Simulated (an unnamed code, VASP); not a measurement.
# Cross-check of EuO between VASP and the unnamed code, part 2 of 2

Wanted: the spread between two codes on one cell, functional and k mesh.  The cell comes out of the VASP series on this material, whose earlier steps may have relaxed, scaled or displaced it; both programs get it as it stands.

VASP 6.6.1 and the unnamed code.

So far: The structure; the unnamed code: relaxation of cell and atoms, PBE.

### 3. VASP: relaxation of cell and atoms, PBE

Level of this step: PBE, spin-polarised from a ferromagnetic start (one magnetic atom a cell); plane waves and PAW (Eu, O) (VASP).

The same cell, functional, mesh and smearing now go to VASP, with its own data sets and cutoff.

Lines of VASP's logs that name or quote its potential files are left out.

INCAR

```
SYSTEM = EuO
PREC = Accurate
ENCUT = 520
EDIFF = 1E-06
NELM = 150
ISMEAR = 1
SIGMA = 0.15
LREAL = .FALSE.
ALGO = Normal
GGA = PE
NBANDS = 23
ISPIN = 2
MAGMOM = 7 0
LMAXMIX = 6
AMIX = 0.2
BMIX = 1E-04
AMIX_MAG = 0.8
BMIX_MAG = 1E-04
LORBIT = 11
LWAVE = .FALSE.
LCHARG = .FALSE.
KPAR = 4
IBRION = 2
NSW = 50
ISIF = 3
EDIFFG = -0.006
```

POSCAR

```
EuO
1.0
    0.0000000000      2.5280969199      2.5280969199
    2.5280969199      0.0000000000      2.5280969199
    2.5280969199      2.5280969199      0.0000000000
Eu O
1 1
Direct
    0.0000000000      0.0000000000      0.0000000000
    0.5000000000      0.5000000000      0.5000000000
```

KPOINTS

```
Automatic mesh
0
Gamma
16 16 16
0 0 0
```

PAW data sets: Eu and O (PBE family, release 64).

Started as:

```console
$ mpirun -np 4 vasp_std
```

Numbers of over 12 decimals in the logs are rounded to 6 here.

Output:

```text
[banner, memory and clock lines left out]
running    4 mpi-ranks, on    1 nodes
 distrk:  each k-point on    1 cores,    4 groups
 distr:  one band on    1 cores,    1 groups

 POSCAR found type information on POSCAR EuO
 POSCAR found :  2 types and       2 ions
 LDA part: xc-table for (Slater+PW92), standard interpolation
 POSCAR, INCAR and KPOINTS ok, starting setup
 FFT: planning ... GRIDC
 FFT: planning ... GRID_SOFT
 FFT: planning ... GRID
 WAVECAR not read
 entering main loop
       N       E                     dE             d eps       ncg     rms          rms(c)
DAV:   1     0.140634597543E+03    0.14063E+03   -0.88318E+03 18826   0.476E+03
DAV:   2    -0.357158029336E+01   -0.14421E+03   -0.12564E+03 18623   0.413E+02
DAV:   3    -0.187842309471E+02   -0.15213E+02   -0.14837E+02 18184   0.104E+02
DAV:   4    -0.209707992241E+02   -0.21866E+01   -0.21571E+01 25412   0.230E+01
DAV:   5    -0.210188399630E+02   -0.48041E-01   -0.48013E-01 19860   0.529E+00    0.311E+01
DAV:   6    -0.221830453241E+02   -0.11642E+01   -0.43180E+00 21110   0.341E+01    0.228E+01
DAV:   7    -0.220757102250E+02    0.10734E+00   -0.11115E+00 19937   0.135E+01    0.173E+01
DAV:   8    -0.220497533543E+02    0.25957E-01   -0.19148E-01 22582   0.597E+00    0.133E+01
DAV:   9    -0.220489078525E+02    0.84550E-03   -0.14332E-01 21421   0.761E+00    0.578E+00
DAV:  10    -0.220338941893E+02    0.15014E-01   -0.11745E-01 20152   0.675E+00    0.788E-01
DAV:  11    -0.220349672081E+02   -0.10730E-02   -0.78114E-03 21362   0.872E-01    0.396E-01
DAV:  12    -0.220349577899E+02    0.94182E-05   -0.43879E-04 22535   0.183E-01    0.393E-01
DAV:  13    -0.220349514335E+02    0.63565E-05   -0.17361E-05 23268   0.407E-02    0.360E-01
DAV:  14    -0.220348086350E+02    0.14280E-03   -0.41316E-04 18556   0.284E-01    0.210E-01
DAV:  15    -0.220348047286E+02    0.39064E-05   -0.27533E-05 22060   0.654E-02    0.177E-01
DAV:  16    -0.220348073804E+02   -0.26518E-05   -0.53742E-06 20872   0.207E-02    0.887E-02
DAV:  17    -0.220348076951E+02   -0.31474E-06   -0.10040E-05 16215   0.590E-02    0.635E-02
DAV:  18    -0.220348078102E+02   -0.11505E-06   -0.76374E-07 14977   0.945E-03
   1 F= -.22034808E+02 E0= -.22039780E+02  d E =-.220348E+02  mag=     6.9545
 curvature:   0.00 expect dE= 0.000E+00 dE for cont linesearch  0.000E+00
 trial: gam= 0.00000 g(F)=  0.302E-59 g(S)=  0.189E-06 ort = 0.000E+00 (trialstep = 0.100E+01)
 search vector abs. value=  0.189E-06
 reached required accuracy - stopping structural energy minimisation
```

Parts of OUTCAR (step 3):

```text
ion  position               nearest neighbor table
   1  0.000  0.000  0.000-   2 2.53   2 2.53   2 2.53   2 2.53   2 2.53   2 2.53
   2  0.500  0.500  0.500-   1 2.53   1 2.53   1 2.53   1 2.53   1 2.53   1 2.53

  LATTYP: Found a face centered cubic cell.
 ALAT       =     5.0561938398

 Subroutine GETGRP returns: Found 48 space group operations
 (whereof 48 operations were pure point group operations)

The static configuration has the point symmetry O_h .

 Found    145 irreducible k-points:

   k-points           NKPTS =    145   k-points in BZ     NKDIM =    145   number of bands    NBANDS=     23

   dimension x,y,z NGX =    28 NGY =   28 NGZ =   28
   dimension x,y,z NGXF=    56 NGYF=   56 NGZF=   56

   ENCUT  =  520.0 eV  38.22 Ry    6.18 a.u.   6.65  6.65  6.65*2*pi/ulx,y,z

   NELECT =      23.0000    total number of electrons

 k-points in reciprocal lattice and weights: Automatic mesh
   0.00000000  0.00000000  0.00000000       0.000
   0.06250000  0.00000000  0.00000000       0.002
   0.12500000  0.00000000  0.00000000       0.002
   0.18750000  0.00000000  0.00000000       0.002
   0.25000000  0.00000000  0.00000000       0.002
   0.31250000  0.00000000  0.00000000       0.002
   0.37500000  0.00000000  0.00000000       0.002
   0.43750000  0.00000000  0.00000000       0.002
   0.50000000  0.00000000  0.00000000       0.001
[...]
-0.31250000  0.50000000  0.18750000       0.003
  -0.25000000  0.50000000  0.25000000       0.001

 average (electrostatic) potential at core
       1 -37.9333       2 -71.2420

 E-fermi :   5.0169

 spin component 1
 k-point     1 :       0.0000    0.0000    0.0000
  band No.  band energies     occupation
    ...
      9       4.3405      1.00000
     10       4.8057      1.03149
     11       4.8057      1.03149
     12       4.8057      1.03149
     13       4.8487      1.03357
     14       5.1259      0.03117
     15       5.1259      0.03117
     16       5.1259      0.03117
     17       6.6359     -0.00000
     18       6.6359     -0.00000
    ...

 k-point     2 :       0.0625    0.0000    0.0000
  band No.  band energies     occupation
    ...
      9       4.3336      1.00000
     10       4.7865      1.02604
     11       4.7865      1.02605
     12       4.8061      1.03157
     13       4.9612      0.79117
     14       5.0940      0.12210
     15       5.0940      0.12210
     16       5.1900     -0.03461
     17       6.6537     -0.00000
     18       6.7390     -0.00000
    ...

 k-point     3 :       0.1250    0.0000    0.0000
  band No.  band energies     occupation
    ...
      9       4.3179      1.00000
     10       4.7392      1.01255
     11       4.7392      1.01255
     12       4.8071      1.03182
     13       4.9452      0.85770
     14       5.0189      0.48836
     15       5.0189      0.48835
     16       5.6876     -0.00000
     17       6.7053     -0.00000
     18       7.0268     -0.00000
    ...

 k-point     4 :       0.1875    0.0000    0.0000
  band No.  band energies     occupation
    ...
     11       4.6827      1.00358
     12       4.8086      1.03218
     13       4.8740      1.01945
     14       4.9356      0.89229
     15       4.9356      0.89229
     16       6.4581     -0.00000
     17       6.7914     -0.00000
     18       7.4559     -0.00000
     19       7.4559     -0.00000
     20      10.0663      0.00000
    ...

 k-point     5 :       0.2500    0.0000    0.0000
  band No.  band energies     occupation
    ...
     11       4.6304      1.00082
     12       4.8103      1.03258
     13       4.8179      1.03408
     14       4.8647      1.02656
     15       4.8647      1.02656
     16       6.8960     -0.00000
     17       7.3679     -0.00000
     18       7.9788     -0.00000
     19       7.9788     -0.00000
     20      10.7331      0.00000
    ...

 k-point     6 :       0.3125    0.0000    0.0000
  band No.  band energies     occupation
    ...
     11       4.5883      1.00020
     12       4.7839      1.02525
     13       4.8121      1.03297
     14       4.8125      1.03305
     15       4.8125      1.03305
     16       7.0388     -0.00000
     17       8.3018      0.00000
     18       8.5361      0.00000
     19       8.5361      0.00000
     20      11.4509      0.00000
    ...

  Total        0.0016173      0.0016173      0.0016173      0.0000000      0.0000000     -0.0000000
  in kB        0.0801840      0.0801840      0.0801840      0.0000000      0.0000000     -0.0000000
  external PRESSURE =       0.0801840 kB  Pullay stress =       0.0000000 kB

  energy-cutoff  :      520.00
  volume of cell :       32.32
      direct lattice vectors                 reciprocal lattice vectors
     0.000000000  2.528096920  2.528096920    -0.197777228  0.197777228  0.197777228
     2.528096920  0.000000000  2.528096920     0.197777228 -0.197777228  0.197777228
     2.528096920  2.528096920  0.000000000     0.197777228  0.197777228 -0.197777228

 POSITION                                       TOTAL-FORCE (eV/Angst)
 -----------------------------------------------------------------------------------
      0.00000      0.00000      0.00000        -0.000000      0.000000      0.000000
      2.52810      2.52810      2.52810         0.000000     -0.000000     -0.000000
 -----------------------------------------------------------------------------------
    total drift:                                0.000000      0.000000      0.000000

  FREE ENERGIE OF THE ION-ELECTRON SYSTEM (eV)
  ---------------------------------------------------
  free  energy   TOTEN  =       -22.0348078102 eV

  energy  without entropy=      -22.0497237676  energy(sigma->0) =      -22.03977980

 reached required accuracy - stopping structural energy minimisation

 total charge
# of ion       s       p       d       f       tot
--------------------------------------------------
    1        2.033   5.769   0.429   6.602  14.834
    2        1.556   3.410   0.000   0.000   4.966
--------------------------------------------------
tot          3.589   9.179   0.429   6.602  19.799

 magnetization (x)
# of ion       s       p       d       f       tot
--------------------------------------------------
    1       -0.012  -0.105   0.152   6.544   6.579
    2       -0.005  -0.095   0.000   0.000  -0.100
--------------------------------------------------
tot         -0.017  -0.200   0.152   6.544   6.479

[... 6 further parts left out ...]
```

The cell holds one magnetic atom, so no antiferromagnetic order fits into it. Without U or exact exchange the f electrons of Eu come out too delocalised, which can shrink the cell and pin f bands at the Fermi level. LASPH is off, so gradient terms of the non-spherical density inside the spheres are left out; for open d or f shells this can shift gaps and moments. Oxides and halides of Eu are often magnetic insulators, and a metal at this level, without U or exact exchange, may be an artefact.

### 4. Side by side

Known differences besides the PAW data sets themselves: both relaxations stop at a tolerance, which leaves soft axes loose, and VASP keeps its plane-wave basis; the cutoff is 420 eV in the unnamed code and 520 eV in VASP; VASP leaves aspherical gradient terms in its spheres out (LASPH is not set), the unnamed code keeps them; the unnamed code adds a Pulay correction to the stress that steers its cell, VASP none; site moments are counted in spheres of each program's own size. Total energies have different zeros and are not compared.

Compared:

```csv
quantity,unnamed code,VASP,difference
volume (Å³),32.39,32.32,+0.24 %
"edge a after relaxation, in the typed setting (Å)",3.578,3.575,+0.08 %
total moment (μB),6.96,6.95,0.00
moment on Eu1 (μB),6.58,6.58,0.00
moment on O2 (μB),-0.08,-0.10,+0.02
```

The walks stopped with 0.01 GPa left in the unnamed code and 0.01 GPa in VASP; each walk ends within a tolerance, so the volume difference is uncertain by about these residues over the bulk modulus, most in soft cells.

### 5. VASP: relaxation of cell and atoms, RPBE

The relaxed volume is the usual yardstick between codes: its relative difference is about their pressure difference at one cell divided by the bulk modulus. The cell compared in this pair holds 33.71 Å³, against 32.32 Å³ for the pair before.

INCAR, as its differences from that of step 3:

```diff
@@ -9,3 +9,3 @@
 ALGO = Normal
-GGA = PE
+GGA = RP
 NBANDS = 23
```

POSCAR

```
EuO
1.0
    0.0000000000      2.5638999226      2.5638999226
    2.5638999226      0.0000000000      2.5638999226
    2.5638999226      2.5638999226      0.0000000000
Eu O
1 1
Direct
    0.0000000000      0.0000000000      0.0000000000
    0.5000000000      0.5000000000      0.5000000000
```

KPOINTS is that of step 3.

Started as:

```console
$ mpirun -np 4 vasp_std
```

Output:

```text
[banner, memory and clock lines left out]
running    4 mpi-ranks, on    1 nodes
[...]
|                                                                             |
|               ----> ADVICE to this user running VASP <----                  |
|                                                                             |
|     You enforced a specific xc type in the INCAR file but a different       |
|     [... a line on the potential file left out ...]
|     I HOPE YOU KNOW WHAT YOU ARE DOING!                                     |
|                                                                             |

 LDA part: xc-table for (Slater+PW92), standard interpolation
 POSCAR, INCAR and KPOINTS ok, starting setup
[...]
entering main loop
       N       E                     dE             d eps       ncg     rms          rms(c)
DAV:   1     0.144264562034E+03    0.14426E+03   -0.88423E+03 18731   0.475E+03
DAV:   2    -0.212517844988E+01   -0.14639E+03   -0.12693E+03 18544   0.411E+02
[...]
DAV:  19    -0.213296486742E+02   -0.15568E-06   -0.25118E-05 20547   0.758E-02    0.245E-01
DAV:  20    -0.213296505012E+02   -0.18270E-05   -0.55994E-06 20656   0.204E-02    0.528E-02
DAV:  21    -0.213296501192E+02    0.38200E-06   -0.21097E-06 12920   0.240E-02
   1 F= -.21329650E+02 E0= -.21335261E+02  d E =-.213297E+02  mag=     6.9978
[... from here on, the cycles between the ionic steps are left out ...]
   2 F= -.21329673E+02 E0= -.21335242E+02  d E =-.229482E-04  mag=     6.9975
   3 F= -.21329481E+02 E0= -.21334901E+02  d E =0.169175E-03  mag=     6.9967
   4 F= -.21329648E+02 E0= -.21335161E+02  d E =0.260565E-05  mag=     6.9971
   5 F= -.21329667E+02 E0= -.21335202E+02  d E =-.167379E-04  mag=     6.9974
   6 F= -.21329673E+02 E0= -.21335220E+02  d E =-.224517E-04  mag=     6.9976
   7 F= -.21329673E+02 E0= -.21335232E+02  d E =-.232633E-04  mag=     6.9975
   8 F= -.21329674E+02 E0= -.21335235E+02  d E =-.235872E-04  mag=     6.9975
   9 F= -.21329674E+02 E0= -.21335236E+02  d E =-.236991E-04  mag=     6.9975
  10 F= -.21329655E+02 E0= -.21335257E+02  d E =0.185196E-04  mag=     6.9977
 trial-energy change:    0.000019  1 .order   -0.000021   -0.000033   -0.000009
 step:   1.0696(harm=  1.0696)  dis= 0.00000  next Energy=   -21.329696 (dE=-0.226E-04)
 reached required accuracy - stopping structural energy minimisation
```

Parts of OUTCAR (step 5):

```text
  Total        0.0067386      0.0067386      0.0067386     -0.0000000     -0.0000000     -0.0000000
  in kB        0.3203711      0.3203711      0.3203711     -0.0000000     -0.0000000     -0.0000000
  external PRESSURE =       0.3203711 kB  Pullay stress =       0.0000000 kB

 POSITION                                       TOTAL-FORCE (eV/Angst)
 -----------------------------------------------------------------------------------
      0.00000      0.00000      0.00000         0.000000      0.000000     -0.000000
      2.56370      2.56370      2.56370        -0.000000      0.000000      0.000000
 -----------------------------------------------------------------------------------
    total drift:                                0.000000      0.000000      0.000000

  FREE ENERGIE OF THE ION-ELECTRON SYSTEM (eV)
  ---------------------------------------------------
  free  energy   TOTEN  =       -21.3296552988 eV

  energy  without entropy=      -21.3464614783  energy(sigma->0) =      -21.33525736

 magnetization (x)
# of ion       s       p       d       f       tot
--------------------------------------------------
    1       -0.012  -0.111   0.153   6.577   6.606
    2       -0.004  -0.110   0.000   0.000  -0.115
--------------------------------------------------
tot         -0.017  -0.222   0.153   6.577   6.491

[... 2 parts as in an earlier step ...]

[... 2 further parts left out ...]
[key lines of the parts left out:]
E-fermi :   4.9047
```

### 6. The unnamed code: relaxation of cell and atoms, RPBE

The same cell, functional, mesh and smearing now go to the unnamed code, which takes its cutoff from its data sets.

The cell comes out of the VASP series on this material, whose earlier steps may have relaxed, scaled or displaced it; both programs get it as it stands.

input.yaml

```yaml
crystal:
  lattice:
    - [0.0, 2.5638999226, 2.5638999226]
    - [2.5638999226, 0.0, 2.5638999226]
    - [2.5638999226, 2.5638999226, 0.0]
  atoms:
    - { symbol: Eu, position: [0.0, 0.0, 0.0], spin: 7.0 }
    - { symbol: O, position: [0.5, 0.5, 0.5] }
hamiltonian:
  xc: rpbe
  pseudopotentials: { kind: paw }
magnetization:
  spin_polarized: true
kpoints:
  mp_grid: { grid: [16, 16, 16] }
scf:
  occupations: { method: methfessel_paxton, width: 0.15 }
relax:
  f_tol: 0.01
  max_steps: 60
  cell: { stress_tol: 0.05 }
output:
  forces: true
  stress: true
```

Started as:

```console
$ dft run input.yaml --threads 4 --pin off --max-ram 9216MiB --backend cpu --events-out ev --progress --plain --runs-dir out
```

Output:

```text
[...]
Crystal: 2 atoms, lattice volume = 33.708 Å³
Basis set: ecut = 420 eV, 645 PW (Γ), exchange–correlation on 50×50×50 points (8 copies of the dense FFT grid, shifted against one another)
Bands: 19, of which v1, the nominal top of the filled ones, is band 12 counted from 1 (11 counted from 0)
Symmetry: 48 space group operations
[...]
-0.000000      -0.000000       0.007899
  P = ⅓ Tr σ = 0.0079 GPa (0.079 kbar)
--- Relaxed structure (3 steps of the walk, 3 accepted, 1 SCFs on fresh bases) ---
[...]
cell:  # Å, volume = 33.7795 Å³
    - [0, 2.565711, 2.565711]
    - [2.565711, 0, 2.565711]
    - [2.565711, 2.565711, 0]
  atoms:
    - { symbol: Eu, position: [0, 0, 0] }
    - { symbol: O, position: [0.500000, 0.500000, 0.500000] }
[key lines of the parts left out:]
SCF converged after 7 iterations
Magnetization: 6.9994 μB (14.9997 up, 8.0003 down)
Free energy (F): -9349.476058 eV
Fermi energy:    14.308536 eV
```

The job ended after 8.7 s (4 threads of AMD EPYC 7B13 (Zen 3), shared host; peak memory 0.51 GiB; 30 s of CPU time).

### 7. Comparison

What differs besides the data sets and the points named for the pairs above, as far as they apply: the unnamed code makes its cores anew for this functional, VASP keeps those of its PBE data sets. Total energies have different zeros and are not compared.

Compared:

```csv
quantity,unnamed code,VASP,difference
volume (Å³),33.78,33.70,+0.24 %
"edge a after relaxation, in the typed setting (Å)",3.628,3.626,+0.08 %
total moment (μB),7.00,7.00,0.00
moment on Eu1 (μB),6.63,6.61,+0.03
moment on O2 (μB),-0.10,-0.12,+0.02
```

The walks stopped with 0.01 GPa left in the unnamed code and 0.03 GPa in VASP; each walk ends within a tolerance, so the volume difference is uncertain by about these residues over the bulk modulus, most in soft cells.

### 8. What came out

```json
{
 "difference in volume (relaxation of cell and atoms, PBE)": "0.24 %",
 "difference in volume (relaxation of cell and atoms, RPBE)": "0.24 %"
}
```

The difference in volume is 0.24 % (relaxation of cell and atoms, RPBE), within the 1.2 % picked in this series as the mark of a large difference, as far as the stopping tolerances let one tell. How closely two codes agree says nothing of how well the functional describes the real material.

[Lines on the potential files, build, host, timing and source positions are cut from VASP's logs without a mark.]

[Logs are printed without paths, hosts, clocks, repeated set-up lines and the standing remarks that a program may print on its own settings, such as how far it seeks lower states.]

[Hosts, paths, dates, database ids (printed as entryN), source tags and the programs' standing remarks are cut or masked in the printed files.]
